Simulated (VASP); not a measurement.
## GaAs: what each functional gives, and what it costs

Which functional reproduces the measured band gap of GaAs, and what does it cost? The levels: LDA, PBE, r2SCAN, TB-mBJ, LAK, SCAN, HSE06, r2SCAN-EpsX, HSE03, B3LYP, r2SCANh and PBE + SOC. LASPH is on for some levels and off for others; the table marks which. The start is a cell from a database of measured crystal structures.

Calculated with VASP 6.6.1; LDA; plane waves and PAW (Ga_d, As), in the first sound run; inputs show where later runs differ.

The experiments to compare with:

For GaAs, zincblende (semi-insulating GaAs(001) reference substrate with native oxide, 300 K), “Evidence of valence band perturbations in GaAsN/GaAs(001): A combined variable-angle spectroscopic ellipsometry and modulated photoreflectance investigation” (2008, arxiv:0805.2212) gives, by variable-angle spectroscopic ellipsometry, parametric critical-point fit: band gap (direct gap E0 at Gamma from ellipsometry) 1.412 ± 0.01 eV.

## (1) The starting structure

It takes space group F-43m (No. 216, cubic). The conventional cell has a = 5.654 Å, b = 5.654 Å, c = 5.654 Å, α = 90.00°, β = 90.00°, γ = 90.00°. Nearest to Ga lie 4 As at 2.45 Å. Nearest to As lie 4 Ga at 2.45 Å. Farther neighbours are not listed.

## (2) Bands with LDA, k 4×4×4

Levels along the symmetry lines show where the bands peak and cross; KPOINTS_OPT computes them in the converged potential. LDA, the lowest rung, knows the local density alone.

INCAR

```
SYSTEM = GaAs
PREC = Accurate
ENCUT = 400
EDIFF = 1E-06
NELM = 100
ISMEAR = 0
SIGMA = 0.02
LREAL = .FALSE.
ALGO = Normal
GGA = CA
NBANDS = 21
LORBIT = 11
LWAVE = .FALSE.
LCHARG = .FALSE.
KPAR = 4
```

POSCAR

```
GaAs
1.0
    0.0000000000      2.8268500000      2.8268500000
    2.8268500000      0.0000000000      2.8268500000
    2.8268500000      2.8268500000      0.0000000000
Ga As
1 1
Direct
    0.0000000000      0.0000000000      0.0000000000
    0.2500000000      0.2500000000      0.2500000000
```

KPOINTS

```
Automatic mesh
0
Gamma
4 4 4
0 0 0
```

KPOINTS_OPT

```
Line mode
16
Line-mode
Reciprocal
  0.00000000   0.00000000   0.00000000 GAMMA
  0.50000000   0.00000000   0.50000000 X

  0.50000000   0.00000000   0.50000000 X
  0.50000000   0.25000000   0.75000000 W

  0.50000000   0.25000000   0.75000000 W
  0.37500000   0.37500000   0.75000000 K

  0.37500000   0.37500000   0.75000000 K
  0.00000000   0.00000000   0.00000000 GAMMA

  0.00000000   0.00000000   0.00000000 GAMMA
  0.50000000   0.50000000   0.50000000 L

  0.50000000   0.50000000   0.50000000 L
  0.62500000   0.25000000   0.62500000 U

  0.62500000   0.25000000   0.62500000 U
  0.50000000   0.25000000   0.75000000 W

  0.50000000   0.25000000   0.75000000 W
  0.50000000   0.50000000   0.50000000 L

  0.50000000   0.50000000   0.50000000 L
  0.37500000   0.37500000   0.75000000 K

  0.62500000   0.25000000   0.62500000 U
  0.50000000   0.00000000   0.50000000 X
```

The projector-augmented-wave data sets are Ga_d and As (PBE family, release 64).

On the command line:

```sh
mpirun -np 4 vasp_std
```

Numbers of over 12 decimals in the logs are rounded to 6 here.

The program printed:

```text
[banner, memory and clock lines left out]
running    4 mpi-ranks, on    1 nodes
 distrk:  each k-point on    1 cores,    4 groups
 distr:  one band on    1 cores,    1 groups

 POSCAR found type information on POSCAR GaAs
 POSCAR found :  2 types and       2 ions
|                                                                             |
|               ----> ADVICE to this user running VASP <----                  |
|                                                                             |
|     You enforced a specific xc type in the INCAR file but a different       |
|     [... a line on the potential file left out ...]
|     I HOPE YOU KNOW WHAT YOU ARE DOING!                                     |
|                                                                             |

 LDA part: xc-table for (Slater(with rela. corr.)+CA(PZ))
 , standard interpolation
 POSCAR, INCAR and KPOINTS ok, starting setup
 FFT: planning ... GRIDC
 FFT: planning ... GRID_SOFT
 FFT: planning ... GRID
 WAVECAR not read
 entering main loop
       N       E                     dE             d eps       ncg     rms          rms(c)
DAV:   1     0.100757959675E+03    0.10076E+03   -0.70910E+03   356   0.101E+03
DAV:   2     0.708700637210E+00   -0.10005E+03   -0.92389E+02   369   0.281E+02
DAV:   3    -0.959374056100E+01   -0.10302E+02   -0.10223E+02   381   0.651E+01
DAV:   4    -0.977658562496E+01   -0.18285E+00   -0.18278E+00   406   0.917E+00
DAV:   5    -0.977844375214E+01   -0.18581E-02   -0.18581E-02   382   0.927E-01    0.302E+00
DAV:   6    -0.954224463256E+01    0.23620E+00   -0.22093E-01   503   0.802E+00    0.174E+00
DAV:   7    -0.949535307726E+01    0.46892E-01   -0.64270E-02   452   0.164E+00    0.557E-01
DAV:   8    -0.949114164367E+01    0.42114E-02   -0.99213E-03   389   0.868E-01    0.121E-01
DAV:   9    -0.949114049613E+01    0.11475E-05   -0.75649E-04   446   0.273E-01    0.449E-02
DAV:  10    -0.949115164107E+01   -0.11145E-04   -0.42000E-05   445   0.520E-02    0.241E-02
DAV:  11    -0.949115928035E+01   -0.76393E-05   -0.76442E-06   422   0.334E-02    0.395E-03
DAV:  12    -0.949115910090E+01    0.17945E-06   -0.47783E-07   309   0.752E-03
   1 F= -.94911591E+01 E0= -.94911591E+01  d E =-.165073E-25
 Start KPOINTS_OPT (optional k-point list driver)
k-point batch [1-8\160]
       N       E                     dE             ncg
DAV:   1    -0.399495056235E+02   -0.81095E+03      351
DAV:   2    -0.825909925340E+03   -0.78596E+03      366
DAV:   3    -0.907444935107E+03   -0.81535E+02      376
DAV:   4    -0.908952932875E+03   -0.15080E+01      391
DAV:   5    -0.908967828865E+03   -0.14896E-01      412
DAV:   6    -0.908968173578E+03   -0.34471E-03      415
DAV:   7    -0.908968185271E+03   -0.11693E-04      388
DAV:   8    -0.908968185722E+03   -0.45110E-06      309
[...]
k-point batch [153-160\160]
       N       E                     dE             ncg
DAV:   1    -0.166071830369E+03   -0.48472E+04      372
DAV:   2    -0.942745314628E+03   -0.77667E+03      346
DAV:   3    -0.101929130002E+04   -0.76546E+02      428
DAV:   4    -0.102059555604E+04   -0.13043E+01      411
DAV:   5    -0.102060813469E+04   -0.12579E-01      385
DAV:   6    -0.102060851959E+04   -0.38489E-03      475
DAV:   7    -0.102060852493E+04   -0.53419E-05      415
DAV:   8    -0.102060852515E+04   -0.22211E-06      339
```

Wall time 35 s (4 MPI ranks of AMD EPYC 7R43, shared host); peak memory 0.47 GiB.

Lines that name or quote the potential files are left out of all logs, and their timing lines are given in words.

OUTCAR, selected parts (step 2):

```text
ion  position               nearest neighbor table
   1  0.000  0.000  0.000-   2 2.45   2 2.45   2 2.45   2 2.45
   2  0.250  0.250  0.250-   1 2.45   1 2.45   1 2.45   1 2.45

  LATTYP: Found a face centered cubic cell.
 ALAT       =     5.6537000000

 Subroutine GETGRP returns: Found 24 space group operations
 (whereof 24 operations were pure point group operations)

The static configuration has the point symmetry T_d .

 Found      8 irreducible k-points:

   k-points           NKPTS =      8   k-points in BZ     NKDIM =      8   number of bands    NBANDS=     21

   dimension x,y,z NGX =    28 NGY =   28 NGZ =   28
   dimension x,y,z NGXF=    56 NGYF=   56 NGZF=   56

   ENCUT  =  400.0 eV  29.40 Ry    5.42 a.u.   6.52  6.52  6.52*2*pi/ulx,y,z

   NELECT =      18.0000    total number of electrons

 k-points in reciprocal lattice and weights: Automatic mesh
   0.00000000  0.00000000  0.00000000       0.016
   0.25000000  0.00000000  0.00000000       0.125
   0.50000000  0.00000000  0.00000000       0.062
   0.25000000  0.25000000  0.00000000       0.094
   0.50000000  0.25000000  0.00000000       0.375
  -0.25000000  0.25000000  0.00000000       0.188
   0.50000000  0.50000000  0.00000000       0.047
  -0.25000000  0.50000000  0.25000000       0.094

 average (electrostatic) potential at core
       1 -66.0687       2 -50.0379

 E-fermi :   3.8393

 k-point     1 :       0.0000    0.0000    0.0000
  band No.  band energies     occupation
    ...
      5     -11.1168      2.00000
      6      -9.0830      2.00000
      7       3.6954      2.00000
      8       3.6954      2.00000
      9       3.6954      2.00000
     10       4.0147      0.00000
     11       7.3222      0.00000
     12       7.3222      0.00000
     13       7.3222      0.00000
     14      10.9918      0.00000
    ...

 k-point     2 :       0.2500    0.0000    0.0000
  band No.  band energies     occupation
    ...
      5     -11.1161      2.00000
      6      -8.3868      2.00000
      7      -0.5223      2.00000
      8       3.0036      2.00000
      9       3.0036      2.00000
     10       4.9851      0.00000
     11       8.1955      0.00000
     12       8.1955      0.00000
     13       9.5029      0.00000
     14      12.4089      0.00000
    ...

 k-point     3 :       0.5000    0.0000    0.0000
  band No.  band energies     occupation
    ...
      5     -11.1125      2.00000
      6      -7.3009      2.00000
      7      -3.0392      2.00000
      8       2.5355      2.00000
      9       2.5355      2.00000
     10       4.5277      0.00000
     11       8.2349      0.00000
     12       8.2349      0.00000
     13      11.2129      0.00000
     14      13.8919      0.00000
    ...

  Total       -0.4259559     -0.4259559     -0.4259559     -0.0000000     -0.0000000     -0.0000000
  in kB      -15.1055622    -15.1055622    -15.1055622     -0.0000000     -0.0000000     -0.0000000
  external PRESSURE =     -15.1055622 kB  Pullay stress =       0.0000000 kB

  energy-cutoff  :      400.00
  volume of cell :       45.18
      direct lattice vectors                 reciprocal lattice vectors
     0.000000000  2.826850000  2.826850000    -0.176875321  0.176875321  0.176875321
     2.826850000  0.000000000  2.826850000     0.176875321 -0.176875321  0.176875321
     2.826850000  2.826850000  0.000000000     0.176875321  0.176875321 -0.176875321

 POSITION                                       TOTAL-FORCE (eV/Angst)
 -----------------------------------------------------------------------------------
      0.00000      0.00000      0.00000         0.000000     -0.000000      0.000000
      1.41342      1.41342      1.41342        -0.000000      0.000000     -0.000000
 -----------------------------------------------------------------------------------
    total drift:                                0.000001      0.000001      0.000001

  FREE ENERGIE OF THE ION-ELECTRON SYSTEM (eV)
  ---------------------------------------------------
  free  energy   TOTEN  =        -9.4911591009 eV

  energy  without entropy=       -9.4911591009  energy(sigma->0) =       -9.49115910

 total charge
# of ion       s       p       d       tot
------------------------------------------
    1        0.869   0.811   9.997  11.677
    2        1.204   1.620   0.030   2.854
--------------------------------------------------
tot          2.073   2.431  10.027  14.531

[... 3 further parts left out ...]
```

Spin-orbit coupling is off here; it would split degenerate levels, and it lifts a valence top of As p states by about 0.1 eV. The PAW data sets were made with PBE, though LDA sets exist; this is a small mismatch.

This step gave:

| Item | Value |
| --- | --- |
| SCF cycles | 12 |
| electrons | 18 |
| bands | 21 |
| irreducible k-points | 8 |
| symmetry operations | 24 |
| free energy (TOTEN) | -9.491 eV |
| Fermi energy | 3.839 eV |
| pressure | -1.511 GPa |
| metallic | no |
| least gap on mesh and path | 0.3193 eV |
| least direct gap on mesh and path | 0.3193 eV |
| valence top at k | 0, 0, 0 |
| conduction bottom at k | 0, 0, 0 |
| least direct gap at k | 0, 0, 0 |

Electronic bands along the path, in eV, zero at the valence-band top; v1 is the highest filled band, c1 the lowest empty one:

| point | v3 | v2 | v1 | c1 | c2 | c3 | c4 |
| --- | --- | --- | --- | --- | --- | --- | --- |
| Γ | 0.00 | 0.00 | 0.00 | 0.32 | 3.63 | 3.63 | 3.63 |
| 0.47 of the way | -3.90 | -1.59 | -1.59 | 1.94 | 3.18 | 6.24 | 6.24 |
| X | -6.92 | -2.72 | -2.72 | 1.29 | 1.51 | 10.03 | 10.03 |
| 0.53 of the way | -6.82 | -3.24 | -3.14 | 2.54 | 2.77 | 7.81 | 8.03 |
| W | -6.74 | -3.59 | -3.41 | 4.53 | 4.60 | 5.26 | 5.89 |
| 0.47 of the way | -6.73 | -3.81 | -2.88 | 2.93 | 4.60 | 6.40 | 6.82 |
| K | -6.73 | -3.93 | -2.29 | 1.81 | 4.52 | 7.79 | 7.96 |
| 0.47 of the way | -4.89 | -2.71 | -0.79 | 2.60 | 4.80 | 4.86 | 5.49 |
| Γ | 0.00 | 0.00 | 0.00 | 0.32 | 3.63 | 3.63 | 3.63 |
| 0.47 of the way | -3.94 | -0.63 | -0.63 | 1.34 | 4.45 | 4.45 | 5.54 |
| L | -6.73 | -1.16 | -1.16 | 0.83 | 4.54 | 4.54 | 7.52 |
| 0.53 of the way | -6.59 | -3.20 | -1.70 | 2.26 | 4.68 | 5.91 | 7.29 |
| U | -6.73 | -3.93 | -2.29 | 1.81 | 4.52 | 7.79 | 7.96 |
| 0.47 of the way | -6.73 | -3.83 | -2.77 | 2.70 | 4.58 | 6.61 | 6.99 |
| W | -6.74 | -3.59 | -3.41 | 4.53 | 4.60 | 5.26 | 5.89 |
| 0.47 of the way | -6.58 | -3.41 | -2.07 | 3.03 | 4.05 | 6.33 | 7.56 |
| L | -6.73 | -1.16 | -1.16 | 0.83 | 4.54 | 4.54 | 7.52 |
| 0.53 of the way | -6.59 | -3.20 | -1.70 | 2.26 | 4.68 | 5.91 | 7.29 |
| K | -6.73 | -3.93 | -2.29 | 1.81 | 4.52 | 7.79 | 7.96 |
| jump to U | -6.73 | -3.93 | -2.29 | 1.81 | 4.52 | 7.79 | 7.96 |
| 0.47 of the way | -6.87 | -3.31 | -2.59 | 1.51 | 2.55 | 8.96 | 9.21 |
| X | -6.92 | -2.72 | -2.72 | 1.29 | 1.51 | 10.03 | 10.03 |

Of the projections kept (Ga, As), the largest for each band there; the rest of the weight can lie on other orbitals:

| point | v3 | v2 | v1 | c1 | c2 | c3 | c4 |
| --- | --- | --- | --- | --- | --- | --- | --- |
| Γ | As 0.74 | As 0.74 | As 0.74 | Ga 0.54 | Ga 0.79 | Ga 0.79 | Ga 0.79 |
| X | Ga 0.75 | As 0.61 | As 0.61 | Ga 0.65 | Ga 0.62 | Ga 0.56 | Ga 0.56 |
| W | Ga 0.77 | As 0.63 | As 0.56 | As 0.57 | As 0.73 | Ga 0.73 | Ga 0.76 |
| K | Ga 0.75 | As 0.59 | As 0.62 | Ga 0.63 | As 0.54 | Ga 0.60 | Ga 0.56 |
| Γ | As 0.74 | As 0.74 | As 0.74 | Ga 0.54 | Ga 0.79 | Ga 0.79 | Ga 0.79 |
| L | Ga 0.63 | As 0.65 | As 0.65 | Ga 0.62 | Ga 0.67 | Ga 0.67 | As 0.56 |

The electronic bands as a text plot (rows in eV, shown from -6.9 to 6.3 only):

```
    6.0 |            ++   ++          +          ++ ++     +
    5.5 |   +         +  + +++++            ++    ++  +     +
    4.9 |  +                 +       +     +  +        + +++ +
    4.4 | +          ++++     + +   +++++++++  ++++++  ++++
    3.8 |+                     ++++++            + + ++       +
    3.3 |++ ++      +                               +
    2.7 |  +  +        +   +++                  +    +
    2.2 |  ++  +   +    +++   ++            +++       +   +++  +
    1.6 | +  ++ +++             +   ++     +   +       + +   ++++
    1.1 |      +++                 +  +++++             +       +
    0.5 |+                       ++
    0.0 |*                     ******
   -0.6 |***                 ** **   **
   -1.1 |   *               *  *   *   *****           ***
   -1.7 | *  *            **  * *           **       *** ***
   -2.2 |  *  **        **          *      *  **    *     * ***
   -2.8 |       ****   *     *              *   *  *  *        **
   -3.3 |   *       ***     *  *     *           **  *     *   *
   -3.9 |             ******  *              ***** **       ***
   -4.4 |    *                        *
   -5.0 |     *              *
   -5.5 |                   *          *
   -6.1 |      *           *            *
   -6.6 |       ***********              ************************
         Γ       X    W  K        Γ      L     U  W     L   K|U X
```

The gap is 0.32 eV, direct at Γ. The direct gap lies -1.09 eV from the measured 1.41 eV.

[end of part 1 of 8]

[Lines on the potential files, build, host, timing and source positions are cut from VASP's logs without a mark.]

[Logs are printed without paths, hosts, clocks, repeated set-up lines and the standing remarks that a program may print on its own settings, such as how far it seeks lower states.]

[Hosts, paths, dates, database ids (printed as entryN), source tags and the programs' standing remarks are cut or masked in the printed files.]

[A measured line is paired with the nearest computed mode of its activity, which favours agreement.]

[In band tables of VASP the shares of atoms and orbitals are scaled to a sum of 1 inside the atoms' spheres.]
